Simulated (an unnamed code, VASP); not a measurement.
# Cross-check of WS2 between VASP and the unnamed code

One calculation is typed for both programs; each brings its own data sets. How far apart do they land? The cell is taken from a series of runs on this material, whose earlier steps may have relaxed, scaled, displaced or heated it; both programs get it as it stands.

Main program and level: unnamed code; plane waves, with VASP 6.6.1 beside it; r2SCAN with rVV10.

**1. The structure**

It takes space group P6_3/mmc (No. 194, hexagonal). Conventional cell: a = 3.170 Å, b = 3.170 Å, c = 12.494 Å, α = 90.00°, β = 90.00°, γ = 120.00°. Nearest to W lie 6 S at 2.41 Å. Nearest to S lie 3 W at 2.41 Å. Farther neighbours and most contacts between anions are not listed.

**2. The unnamed code: zone-centre phonons, r2SCAN with rVV10**

The unnamed code runs on its default PAW (the set named soft_2) files.

Second derivatives magnify differences that forces hide, and they need a tight electronic threshold.

File input.yaml:

```yaml
crystal:
  lattice:
    - [3.169895612, 0.0, 0.0]
    - [-1.584947806, 2.7452101273, 0.0]
    - [0.0, 0.0, 12.493549538]
  atoms:
    - { symbol: W, position: [0.3333333333, 0.6666666667, 0.25] }
    - { symbol: W, position: [0.6666666667, 0.3333333333, 0.75] }
    - { symbol: S, position: [0.3333333333, 0.6666666667, 0.6249115824] }
    - { symbol: S, position: [0.6666666667, 0.3333333333, 0.1249115824] }
    - { symbol: S, position: [0.3333333333, 0.6666666667, 0.8750884176] }
    - { symbol: S, position: [0.6666666667, 0.3333333333, 0.3750884176] }
kpoints:
  mp_grid: { grid: [9, 9, 2] }
hamiltonian:
  xc: r2scan
  dispersion: rvv10
scf:
  occupations: { method: fixed }
output:
  eigenvalues: true
phonons:
  method: fd
  supercell: [1, 1, 1]
```

On the command line:

```
dft run input.yaml --threads 4 --pin off --max-ram 14336MiB --backend cpu --events-out ev --progress --plain --runs-dir out
```

Numbers of over 12 decimals in the logs are rounded to 6 here.

The program printed:

```text
Engine: dft, aarch64-unknown-linux-gnu
Pseudopotentials: kind: paw
Pseudopotential: W, paw, valence charge 14, recommended cutoff 500 eV (meta_gga), W.paw
Pseudopotential: S, paw, valence charge 6, recommended cutoff 500 eV (meta_gga), S.paw
Functional definition: r2SCAN+rVV10
  parameter k0 = 0.174
  parameter k1 = 0.065
  parameter a1 = 4.9479
  exchange = r2scan_x(k0 = k0, k1 = k1, a1 = a1)
  correlation = r2scan_c + rvv10(11.95, 0.0093)
Crystal: 6 atoms, lattice volume = 108.719 Å³
Basis set: ecut = 500 eV, 2763 PW (Γ), exchange–correlation on 135×135×540 points (125 copies of the dense FFT grid, shifted against one another)
Bands: 32, of which v1, the nominal top of the filled ones, is band 26 counted from 1 (25 counted from 0)
Symmetry: 24 space group operations
k-points: 24 of 162
Non-local potential: W, projectors of the file, l = 0: 3, l = 1: 2, l = 2: 2, l = 3: 1
Non-local potential: S, projectors of the file, l = 0: 2, l = 1: 2, l = 2: 2
PAW form: soft (Blöchl's): semilocal exchange-correlation on the pseudo side does not see the compensation charge
rVV10 density: all electrons in the spheres
PAW frozen core: W, regenerated for the run's functional (the file was generated under x = pbe(κ = 0.804, μ = 0.219515), c = pbe(β = 0.066725))
PAW frozen core: S, regenerated for the run's functional (the file was generated under x = pbe(κ = 0.804, μ = 0.219515), c = pbe(β = 0.066725))
PAW one-centre angular grid: W, 590 points (default); XC on 160 Gauss nodes
PAW one-centre angular grid: S, 302 points (default); XC on 160 Gauss nodes
Initial density: superposition of atomic densities (neutral atoms: chi_scale 0, normalization atom), corrected by the library's trained network
Initial wavefunctions: pseudopotential atomic-orbital guess
Functional: x = r2scan, c = r2scan + rvv10(b = 11.95, C = 0.0093); τ floored in thin density (d = 2e-4 eV/Å³)
SCF iter   1: F=—  HF=-24415.354099 eV  |F-HF|=—  |Δ(HF+E_count)|=         —  Δρ=8.01e-3  dr2=4.74e-2  dr2_τ=1.62e-1  ethr=1.77e-3  ⟨swp⟩=5.0  Hψ=3129  notcnv=0  defer=70
preconditioner: auto → Resta (q_TF=auto, 2.413 Å⁻¹)  ε∞=6.8  [insulator: Δε(μ)=1.225 eV  Ē_g=8.854 eV  n_scr=26 (ndim 8)  ℏωp=21.4 eV  f_vac=0.024  ε∞_Penn≈6.8]
SCF iter   2: F=—  HF=-24415.490262 eV  |F-HF|=—  |Δ(HF+E_count)|=   1.36e-1  Δρ=4.62e-3  dr2=1.74e-2  dr2_τ=2.02e-3  ethr=9.12e-5  ⟨swp⟩=2.2  Hψ=1453  notcnv=0  defer=88
SCF iter   3: F=—  HF=-24415.493508 eV  |F-HF|=—  |Δ(HF+E_count)|=   3.25e-3  Δρ=2.61e-3  dr2=4.13e-3  dr2_τ=3.79e-4  ethr=3.34e-5  ⟨swp⟩=2.2  Hψ=1003  notcnv=0  defer=93
SCF iter   4: F=—  HF=-24415.496238 eV  |F-HF|=—  |Δ(HF+E_count)|=   2.73e-3  Δρ=2.86e-4  dr2=1.62e-4  dr2_τ=7.17e-6  ethr=7.94e-6  ⟨swp⟩=2.8  Hψ=1293  notcnv=0  defer=93
SCF iter   5: F=—  HF=-24415.496250 eV  |F-HF|=—  |Δ(HF+E_count)|=   1.21e-5  Δρ=8.24e-5  dr2=1.28e-5  dr2_τ=2.97e-7  ethr=3.11e-7  ⟨swp⟩=2.1  Hψ=1104  notcnv=0  defer=80
SCF iter   6: F=—  HF=-24415.496251 eV  |F-HF|=—  |Δ(HF+E_count)|=   9.66e-7  Δρ=1.43e-5  dr2=3.41e-7  dr2_τ=7.25e-9  ethr=2.46e-8  ⟨swp⟩=2.0  Hψ=1141  notcnv=0  defer=37
SCF iter   7: F=—  HF=-24415.496251 eV  |F-HF|=—  |Δ(HF+E_count)|=   6.46e-8  Δρ=2.35e-6  dr2=5.81e-9  dr2_τ=6.28e-10  ethr=6.56e-10  ⟨swp⟩=2.0  Hψ=1139  notcnv=0  defer=34
SCF iter   8: F=—  HF=-24415.496251 eV  |F-HF|=—  |Δ(HF+E_count)|=   4.49e-9  Δρ=4.40e-7  dr2=1.97e-10  dr2_τ=2.65e-11  ethr=1.12e-11  ⟨swp⟩=2.0  Hψ=1212  notcnv=0  defer=34
SCF iter   9: F=-24415.496251 eV  HF=-24415.496251 eV  |F-HF|=1.46e-11  |Δ(HF+E_count)|=  1.53e-10  Δρ=7.48e-8  dr2=5.17e-12  dr2_τ=3.15e-13  ethr=1.00e-12  ⟨swp⟩=10.8  Hψ=4006  notcnv=0
SCF 1 converged in 9 iterations: F = -24415.496251 eV  dr2 = 5.17e-12
  greatest PAW one-centre occupation: 0.999 electrons in one spin orbital (limit 2), on the W atom at site 1 (counted from 0), in its partial waves of l = 0
rVV10 density: all electrons in the spheres
Initial density: handed on by an earlier stage of this run
Initial wavefunctions: those handed on with the density
iter 1 solved again at ethr=1.00e-12 eV; its pass at ethr=3.10e-3 eV (dr2=5.19e-12 eV) is discarded
[...]
preconditioner: auto → Resta (q_TF=auto, 2.413 Å⁻¹)  ε∞=6.8  [insulator: Δε(μ)=1.236 eV  Ē_g=8.876 eV  n_scr=26 (ndim 8)  ℏωp=21.4 eV  f_vac=0.017  ε∞_Penn≈6.8]
[...]
SCF 2 converged in 2 iterations: F = -24415.496251 eV  dr2 = 2.43e-12
Symmetry: 1 space group operations
k-points: 82 of 162 (time reversal used)
rVV10 density: all electrons in the spheres
[...]
preconditioner: auto → Resta (q_TF=auto, 2.413 Å⁻¹)  ε∞=6.8  [insulator: Δε(μ)=1.235 eV  Ē_g=8.879 eV  n_scr=26 (ndim 8)  ℏωp=21.4 eV  f_vac=0.017  ε∞_Penn≈6.8]
[...]
SCF 3 converged in 8 iterations: F = -24415.496170 eV  dr2 = 8.84e-13
Symmetry: 2 space group operations
k-points: 50 of 162 (time reversal used)
rVV10 density: all electrons in the spheres
[...]
preconditioner: auto → Resta (q_TF=auto, 2.413 Å⁻¹)  ε∞=6.8  [insulator: Δε(μ)=1.235 eV  Ē_g=8.881 eV  n_scr=26 (ndim 8)  ℏωp=21.4 eV  f_vac=0.017  ε∞_Penn≈6.8]
[...]
SCF iter   4: F=—  HF=-24415.496209 eV  |F-HF|=—  |Δ(HF+E_count)|=   4.81e-9  Δρ=2.34e-6  dr2=8.20e-9  dr2_τ=5.84e-10  ethr=3.34e-10  ⟨swp⟩=2.2  Hψ=2429  notcnv=0  defer=78
SCF iter   5: F=—  HF=-24415.496209 eV  |F-HF|=—  |Δ(HF+E_count)|=   1.54e-9  Δρ=8.67e-7  dr2=1.63e-9  dr2_τ=1.47e-10  ethr=1.58e-11  ⟨swp⟩=2.0  Hψ=2476  notcnv=0  defer=78
SCF iter   6: F=—  HF=-24415.496209 eV  |F-HF|=—  |Δ(HF+E_count)|=  6.55e-11  Δρ=4.37e-7  dr2=7.37e-10  dr2_τ=6.63e-11  ethr=3.13e-12  ⟨swp⟩=2.2  Hψ=2487  notcnv=0  defer=78
SCF iter   7: F=—  HF=-24415.496209 eV  |F-HF|=—  |Δ(HF+E_count)|=  1.02e-10  Δρ=1.29e-7  dr2=5.50e-11  dr2_τ=1.18e-12  ethr=1.42e-12  ⟨swp⟩=2.0  Hψ=2093  notcnv=0  defer=78
SCF iter   8: F=-24415.496209 eV  HF=-24415.496209 eV  |F-HF|=4.37e-11  |Δ(HF+E_count)|=  2.91e-11  Δρ=3.76e-8  dr2=3.05e-12  dr2_τ=1.73e-13  ethr=1.00e-12  ⟨swp⟩=6.0  Hψ=8024  notcnv=0
SCF 4 converged in 8 iterations: F = -24415.496209 eV  dr2 = 3.05e-12
  greatest PAW one-centre occupation: 0.999 electrons in one spin orbital (limit 2), on the W atom at site 0 (counted from 0), in its partial waves of l = 0
rVV10 density: all electrons in the spheres
iter 1 solved again at ethr=1.00e-12 eV; its pass at ethr=3.10e-3 eV (dr2=4.68e-10 eV) is discarded
SCF iter   1: F=—  HF=-24415.496209 eV  |F-HF|=—  |Δ(HF+E_count)|=         —  Δρ=7.92e-7  dr2=3.38e-10  dr2_τ=2.39e-9  ethr=1.00e-12  ⟨swp⟩=3.5  Hψ=7394  notcnv=0  defer=84
preconditioner: auto → Resta (q_TF=auto, 2.413 Å⁻¹)  ε∞=6.8  [insulator: Δε(μ)=1.235 eV  Ē_g=8.875 eV  n_scr=26 (ndim 8)  ℏωp=21.4 eV  f_vac=0.017  ε∞_Penn≈6.8]
SCF iter   2: F=—  HF=-24415.496209 eV  |F-HF|=—  |Δ(HF+E_count)|=  6.91e-10  Δρ=4.56e-7  dr2=1.02e-10  dr2_τ=5.41e-12  ethr=1.00e-12  ⟨swp⟩=2.0  Hψ=2358  notcnv=0  defer=84
SCF iter   3: F=—  HF=-24415.496209 eV  |F-HF|=—  |Δ(HF+E_count)|=  3.64e-11  Δρ=7.87e-8  dr2=1.21e-11  dr2_τ=1.17e-12  ethr=1.00e-12  ⟨swp⟩=1.0  Hψ=1526  notcnv=0  defer=84
SCF iter   4: F=-24415.496209 eV  HF=-24415.496209 eV  |F-HF|=7.28e-12  |Δ(HF+E_count)|=  7.28e-12  Δρ=2.94e-8  dr2=1.18e-12  dr2_τ=5.09e-14  ethr=1.00e-12  ⟨swp⟩=6.3  Hψ=7361  notcnv=0
SCF 5 converged in 4 iterations: F = -24415.496209 eV  dr2 = 1.18e-12
SCF converged after 2 iterations
Free energy (F): -24415.496251 eV
Harris-Foulkes:  -24415.496251 eV  (|F-HF|=7.28e-12)
Internal energy: -24415.496251 eV  (E = F + TS)
E sigma→0 (E₀):  -24415.496251 eV
Fermi energy:    11.226594 eV
--- Per-component energies (eV) ---
  E_band       = -432.536684
  E_kinetic    = 1333.169311
  E_local      = -3633.344347  (includes V_loc(G=0)·N_el)
  E_nonlocal   = 115.373351
  E_hartree    = 1447.267518
  E_xc         = -858.988306
  E_vxc        = -899.631934  (∫ρ·V_xc dr)
  E_paw        = -19624.324808  (= ΣΔE_a)
  E_vpaw       = -287.113911  (= ΣTr[D̂ρ^β])
  E_aug_tail   = -0.000058  (compensation charges beyond the density's cutoff)
  E_vtau       = 44.475843  (kinetic-family band-sum trace: ∫τ·v_τ [+ j·A + Jᵃ·Aᵃ] dr)
  E_ewald      = -3193.033947
  E_core_change = -1.614965  (= ΣΔE_core)
  E_smearing   = -0.000000  (= −TS)
  E_closure    = -0.000000  (closes the sum)
  Σ components = -24415.496251   (vs F -24415.496251, Δ=0.00e0)
--- Forces (eV/Å), atoms counted from 1 ---
  atom   1  W      0.00000000    -0.00000000     0.00000000
  atom   2  W      0.00000000     0.00000000     0.00000000
  atom   3  S      0.00000000    -0.00000000     0.00001864
  atom   4  S      0.00000000     0.00000000     0.00001864
  atom   5  S     -0.00000000    -0.00000000    -0.00001864
  atom   6  S      0.00000000     0.00000000    -0.00001864
  max |Σ_I F_I| component: 4.63e-18 eV/Å
--- Band table (eV; the first three rows and the last of 24) ---
  k-point 0: bands = [... 22 lower, 8.8343, 9.5132, 10.0570, 11.2266, 13.6592, 13.6592, 13.6675, 13.6675, ... 2 higher]
  k-point 1: bands = [... 22 lower, 8.8119, 8.8119, 10.8910, 10.8910, 13.6545, 13.6545, 13.6545, 13.6545, ... 2 higher]
  k-point 2: bands = [... 22 lower, 8.8529, 9.7295, 10.0528, 10.8349, 13.3245, 13.5324, 13.5352, 13.6270, ... 2 higher]
  k-point 23: bands = [... 22 lower, 8.0017, 8.0017, 10.5227, 10.5227, 12.5168, 12.5168, 14.0129, 14.0129, ... 2 higher]
--- Phonons: 3 displaced members + reference (amplitude 0.0025 Å, Σ member SCF iterations 20) ---
  symmetry images taken by strict's conditions (phonons.symmetry_images: auto; settled by a nonlocal correlation, of whose share no term of the forces tells)
  ASR residual: 4.827e-4 → 0.000e0 eV/Å²; symmetrization residual: 8.492e-5 eV/Å²
  largest component of a force at the reference: 1.9e-5 eV/Å
  ASR residual per site (eV/Å²): 3.63e-4 3.63e-4 4.83e-4 4.83e-4 4.83e-4 4.83e-4
  Γ frequencies (cm⁻¹): 0.00 0.00 0.00 24.90 24.90 43.32 295.78 295.78 298.04 298.04 355.68 355.68 356.08 356.08 420.78 426.55 437.89 442.44
  density of states and harmonic sums: on the 22×22×5 q-mesh, interpolated from the force constants of a 1×1×1 supercell (no non-analytic term)
  largest difference from the sums on the solved wave vectors: F 7.42e-2 eV, S 3.23e-4 and C_V 2.58e-4 eV/K
  zero-point energy: 0.312172 eV/cell   skipped modes (ω ≤ 0): 3   left out of the sums: 6.89e-5 of the cell's modes: C_V's classical limit lies that fraction below 3 k_B per atom; for a crystal, a wire or a layer, F and S can be off by more, and a phonons.interpolated_qmesh denser along its periods is the remedy for the sampling
```

Elapsed: 79 s, on 4 threads of Arm Neoverse V1, shared host; peak memory 1.2 GiB.

In the SCF lines HF is the Harris–Foulkes energy and dr2 the Hartree energy of the density residual, in eV; the loop may stop once dr2 is under the threshold and the program's other checks hold. Hψ counts applications of the Hamiltonian.

[end of part 1 of 3]

[Lines on the potential files, build, host, timing and source positions are cut from VASP's logs without a mark.]

[Logs are printed without paths, hosts, clocks, repeated set-up lines and the standing remarks that a program may print on its own settings, such as how far it seeks lower states.]

[Hosts, paths, dates, database ids (printed as entryN), source tags and the programs' standing remarks are cut or masked in the printed files.]

[VASP runs that did not converge can be left out without a line of their own.]
